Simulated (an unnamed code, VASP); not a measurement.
# GaPO4 in two plane-wave programs

Wanted: the spread between two codes on one cell, functional and k mesh.

Method: plane waves, with VASP 6.6.1 beside it; single point at LDA, in the unnamed code.

### 1. Starting point

It takes space group P3_121 (No. 152, trigonal). The conventional cell has a = 4.899 Å, b = 4.899 Å, c = 11.034 Å, α = 90.00°, β = 90.00°, γ = 120.00°. Ga has 4 O at 1.81 to 1.82 Å nearest. Nearest to P lie 4 O at 1.52 to 1.53 Å. Nearest to O lie 1 P at 1.52 Å and 1 Ga at 1.82 Å. Nearest to O lie 1 P at 1.53 Å and 1 Ga at 1.81 Å. Farther neighbours and most contacts between anions are not listed.

### 2. VASP: single point, LDA

With cell and atoms fixed, the geometry can't cause a difference; cores, projectors, grids and the points listed under the comparison can.

Lines of VASP's logs that name or quote its potential files are left out.

The input, INCAR:

```
SYSTEM = GaPO4
PREC = Accurate
ENCUT = 520
EDIFF = 1E-07
NELM = 100
ISMEAR = 0
SIGMA = 0.01
LREAL = .FALSE.
ALGO = Normal
GGA = CA
NBANDS = 81
LORBIT = 11
LWAVE = .FALSE.
LCHARG = .FALSE.
KPAR = 4
NCORE = 2
```

The input, POSCAR:

```
GaPO4
1.0
    4.8990000000      0.0000000000      0.0000000000
   -2.4495000000      4.2426584531      0.0000000000
    0.0000000000      0.0000000000     11.0340000000
Ga P O
3 3 12
Direct
    0.5435000000      0.5435000000      0.0000000000
    0.0000000000      0.4565000000      0.6666666667
    0.4565000000      0.0000000000      0.3333333333
    0.5442000000      0.5442000000      0.5000000000
    0.0000000000      0.4558000000      0.1666666667
    0.4558000000      0.0000000000      0.8333333333
    0.5913000000      0.8627000000      0.4610333333
    0.1373000000      0.7286000000      0.7943666667
    0.2714000000      0.4087000000      0.1277000000
    0.8627000000      0.5913000000      0.5389666667
    0.7286000000      0.1373000000      0.2056333333
    0.4087000000      0.2714000000      0.8723000000
    0.5931000000      0.9100000000      0.9405333333
    0.0900000000      0.6831000000      0.2738666667
    0.3169000000      0.4069000000      0.6072000000
    0.9100000000      0.5931000000      0.0594666667
    0.6831000000      0.0900000000      0.7261333333
    0.4069000000      0.3169000000      0.3928000000
```

The input, KPOINTS:

```
Automatic mesh
0
Gamma
5 5 2
0 0 0
```

Potentials, in the order of the species: Ga_d, P and O (PBE family, release 64).

The run is started by

```console
$ mpirun -np 8 vasp_std
```

Numbers of over 12 decimals in the logs are rounded to 6 here.

The program printed:

```text
[banner, memory and clock lines left out]
running    8 mpi-ranks, on    1 nodes
 distrk:  each k-point on    2 cores,    4 groups
 distr:  one band on    2 cores,    1 groups

 POSCAR found type information on POSCAR GaP O
 POSCAR found :  3 types and      18 ions
|                                                                             |
|               ----> ADVICE to this user running VASP <----                  |
|                                                                             |
|     You have a (more or less) 'large supercell' and for larger cells it     |
|     might be more efficient to use real-space projection operators.         |
|     Therefore, try LREAL= Auto in the INCAR file.                           |
|     Mind: For very accurate calculation, you might also keep the            |
|     reciprocal projection scheme (i.e. LREAL=.FALSE.).                      |
|                                                                             |

|                                                                             |
|               ----> ADVICE to this user running VASP <----                  |
|                                                                             |
|     You enforced a specific xc type in the INCAR file but a different       |
|     [... a line on the potential file left out ...]
|     I HOPE YOU KNOW WHAT YOU ARE DOING!                                     |
|                                                                             |

 LDA part: xc-table for (Slater(with rela. corr.)+CA(PZ))
 , standard interpolation
 POSCAR, INCAR and KPOINTS ok, starting setup
 FFT: planning ... GRIDC
 FFT: planning ... GRID_SOFT
 FFT: planning ... GRID
 WAVECAR not read
 entering main loop
       N       E                     dE             d eps       ncg     rms          rms(c)
DAV:   1     0.180134499929E+04    0.18013E+04   -0.56169E+04  2013   0.212E+03
DAV:   2     0.230550818577E+03   -0.15708E+04   -0.14320E+04  1844   0.694E+02
DAV:   3    -0.123495637586E+03   -0.35405E+03   -0.34494E+03  1896   0.240E+02
DAV:   4    -0.152068416632E+03   -0.28573E+02   -0.28307E+02  2176   0.766E+01
DAV:   5    -0.153048608693E+03   -0.98019E+00   -0.97738E+00  2272   0.131E+01    0.385E+01
DAV:   6    -0.136281148979E+03    0.16767E+02   -0.56349E+01  2840   0.645E+01    0.190E+01
DAV:   7    -0.136549618892E+03   -0.26847E+00   -0.81219E+00  1904   0.102E+01    0.611E+00
DAV:   8    -0.136404488685E+03    0.14513E+00   -0.80575E-01  2536   0.515E+00    0.194E+00
DAV:   9    -0.136375361108E+03    0.29128E-01   -0.12771E-01  2896   0.413E+00    0.404E-01
DAV:  10    -0.136375253064E+03    0.10804E-03   -0.18935E-02  2397   0.104E+00    0.230E-01
DAV:  11    -0.136375230686E+03    0.22378E-04   -0.25523E-03  2496   0.282E-01    0.961E-02
DAV:  12    -0.136375281754E+03   -0.51068E-04   -0.37228E-04  2042   0.976E-02    0.226E-02
DAV:  13    -0.136375276978E+03    0.47754E-05   -0.57168E-05  3000   0.849E-02    0.916E-03
DAV:  14    -0.136375277232E+03   -0.25341E-06   -0.11686E-05  1872   0.157E-02    0.424E-03
DAV:  15    -0.136375277308E+03   -0.76165E-07   -0.75444E-07  2272   0.513E-03
   1 F= -.13637528E+03 E0= -.13637528E+03  d E =-.638552E-21
```

OUTCAR, selected parts (step 2):

```text
ion  position               nearest neighbor table
   1  0.544  0.544  0.000-  13 1.81  16 1.81  12 1.82   9 1.82
   2  0.000  0.456  0.667-  17 1.81  15 1.81   8 1.82  10 1.82
   3  0.456  0.000  0.333-  14 1.81  18 1.81  11 1.82   7 1.82
   4  0.544  0.544  0.500-   7 1.52  10 1.52  18 1.53  15 1.53
   5  0.000  0.456  0.167-  11 1.52   9 1.52  14 1.53  16 1.53
   6  0.456  0.000  0.833-   8 1.52  12 1.52  17 1.53  13 1.53
   7  0.591  0.863  0.461-   4 1.52   3 1.82
   8  0.137  0.729  0.794-   6 1.52   2 1.82
   9  0.271  0.409  0.128-   5 1.52   1 1.82
  10  0.863  0.591  0.539-   4 1.52   2 1.82
  11  0.729  0.137  0.206-   5 1.52   3 1.82
  12  0.409  0.271  0.872-   6 1.52   1 1.82
  13  0.593  0.910  0.941-   6 1.53   1 1.81
  14  0.090  0.683  0.274-   5 1.53   3 1.81
  15  0.317  0.407  0.607-   4 1.53   2 1.81
  16  0.910  0.593  0.059-   5 1.53   1 1.81
  17  0.683  0.090  0.726-   6 1.53   2 1.81
  18  0.407  0.317  0.393-   4 1.53   3 1.81

  LATTYP: Found a hexagonal cell.
 ALAT       =     4.8990000000
 C/A-ratio  =     2.2522963870

 Subroutine GETGRP returns: Found  6 space group operations
 (whereof  2 operations were pure point group operations)

The static configuration has the point symmetry C_2 .
 The point group associated with its full space group is D_3 .

 Found     10 irreducible k-points:

   k-points           NKPTS =     10   k-points in BZ     NKDIM =     10   number of bands    NBANDS=     81

   dimension x,y,z NGX =    36 NGY =   36 NGZ =   84
   dimension x,y,z NGXF=    72 NGYF=   72 NGZF=  168

   ENCUT  =  520.0 eV  38.22 Ry    6.18 a.u.   9.11  9.11 20.52*2*pi/ulx,y,z

   NELECT =     126.0000    total number of electrons

 k-points in reciprocal lattice and weights: Automatic mesh
   0.00000000  0.00000000  0.00000000       0.020
   0.20000000  0.00000000  0.00000000       0.120
   0.40000000  0.00000000  0.00000000       0.120
   0.20000000  0.20000000  0.00000000       0.120
   0.40000000  0.20000000  0.00000000       0.120
   0.00000000  0.00000000  0.50000000       0.020
   0.20000000  0.00000000  0.50000000       0.120
   0.40000000  0.00000000  0.50000000       0.120
   0.20000000  0.20000000  0.50000000       0.120
   0.40000000  0.20000000  0.50000000       0.120

 average (electrostatic) potential at core
       1 -66.8887       2 -66.8887       3 -66.8887       4 -87.6005       5 -87.6005
       6 -87.6005       7 -72.7785       8 -72.7785       9 -72.7785      10 -72.7785
      11 -72.7785      12 -72.7785      13 -72.6988      14 -72.6988      15 -72.6988
      16 -72.6988      17 -72.6988      18 -72.6988

 E-fermi :   0.5947

 k-point     1 :       0.0000    0.0000    0.0000
  band No.  band energies     occupation
    ...
     59       0.0676      2.00000
     60       0.0676      2.00000
     61       0.3611      2.00000
     62       0.4292      2.00000
     63       0.4292      2.00000
     64       5.1865      0.00000
     65       6.9010      0.00000
     66       6.9010      0.00000
     67       8.9843      0.00000
     68       8.9843      0.00000
    ...

 k-point     2 :       0.2000    0.0000    0.0000
  band No.  band energies     occupation
    ...
     59       0.0198      2.00000
     60       0.0835      2.00000
     61       0.3505      2.00000
     62       0.4153      2.00000
     63       0.4760      2.00000
     64       5.7558      0.00000
     65       6.9908      0.00000
     66       7.1442      0.00000
     67       8.8712      0.00000
     68       9.0911      0.00000
    ...

 k-point     3 :       0.4000    0.0000    0.0000
  band No.  band energies     occupation
    ...
     59       0.1547      2.00000
     60       0.1742      2.00000
     61       0.3574      2.00000
     62       0.4749      2.00000
     63       0.5159      2.00000
     64       6.7751      0.00000
     65       7.0703      0.00000
     66       7.4432      0.00000
     67       8.6842      0.00000
     68       9.1332      0.00000
    ...

  Total        0.9156476      0.9156476      0.2353529     -0.0000000      0.0000000      0.0000000
  in kB        6.3967659      6.3967659      1.6441886     -0.0000000      0.0000000      0.0000000
  external PRESSURE =       4.8125735 kB  Pullay stress =       0.0000000 kB

  energy-cutoff  :      520.00
  volume of cell :      229.34
      direct lattice vectors                 reciprocal lattice vectors
     4.899000000  0.000000000  0.000000000     0.204123290  0.117850637  0.000000000
    -2.449500000  4.242658453  0.000000000     0.000000000  0.235701273  0.000000000
     0.000000000  0.000000000 11.034000000     0.000000000  0.000000000  0.090628965

 POSITION                                       TOTAL-FORCE (eV/Angst)
 -----------------------------------------------------------------------------------
      1.33130      2.30588      0.00000         0.030422      0.052692      0.000000
     -1.11820      1.93677      7.35600         0.030422     -0.052692      0.000000
      2.23639      0.00000      3.67800        -0.060843     -0.000000      0.000000
      1.33302      2.30885      5.51700        -0.219479     -0.380148      0.000000
     -1.11648      1.93380      1.83900        -0.219479      0.380148      0.000000
      2.23296      0.00000      9.19500         0.438957     -0.000000      0.000000
      0.78360      3.66014      5.08704        -0.291299      0.599143     -0.240522
     -1.11207      3.09120      8.76504        -0.373223     -0.551844     -0.240522
      0.32848      1.73397      1.40904         0.664523     -0.047299     -0.240522
      2.77798      2.50868      5.94696         0.664523      0.047299      0.240522
      3.23310      0.58252      2.26896        -0.291299     -0.599143      0.240522
      1.33743      1.15146      9.62496        -0.373223      0.551844      0.240522
      0.67655      3.86082     10.37784         0.171258     -0.203069      0.361680
     -1.23234      2.89816      3.02184         0.090234      0.249849      0.361680
      0.55579      1.72634      6.69984        -0.261492     -0.046779      0.361680
      3.00529      2.51632      0.65616        -0.261492      0.046779     -0.361680
      3.12605      0.38184      8.01216         0.171258      0.203069     -0.361680
      1.21716      1.34450      4.33416         0.090234     -0.249849     -0.361680
 -----------------------------------------------------------------------------------
    total drift:                                0.000003      0.000005     -0.000001

  FREE ENERGIE OF THE ION-ELECTRON SYSTEM (eV)
  ---------------------------------------------------
  free  energy   TOTEN  =      -136.3752773081 eV

  energy  without entropy=     -136.3752773081  energy(sigma->0) =     -136.37527731

 total charge
# of ion       s       p       d       tot
------------------------------------------
    1        0.691   0.856  10.310  11.857
    2        0.691   0.856  10.310  11.857
    3        0.691   0.856  10.310  11.857
    4        0.906   1.541   0.000   2.447
    5        0.906   1.541   0.000   2.447
    6        0.906   1.541   0.000   2.447
    7        1.545   3.625   0.000   5.169
    8        1.545   3.625   0.000   5.169
    9        1.545   3.625   0.000   5.169
   10        1.545   3.625   0.000   5.169
   11        1.545   3.625   0.000   5.169
   12        1.545   3.625   0.000   5.169
   13        1.543   3.622   0.000   5.165
   14        1.543   3.622   0.000   5.165
   15        1.543   3.622   0.000   5.165
   16        1.543   3.622   0.000   5.165
   17        1.543   3.622   0.000   5.165
   18        1.543   3.622   0.000   5.165
--------------------------------------------------
tot         23.317  50.675  30.930 104.922

[... 3 further parts left out ...]
```

The run ends at a pressure of 0.48 GPa, with forces up to 0.71 eV/Å.

(Continued in part 2 of 2.)

[Lines on the potential files, build, host, timing and source positions are cut from VASP's logs without a mark.]

[Logs are printed without paths, hosts, clocks, repeated set-up lines and the standing remarks that a program may print on its own settings, such as how far it seeks lower states.]

[Hosts, paths, dates, database ids (printed as entryN), source tags and the programs' standing remarks are cut or masked in the printed files.]
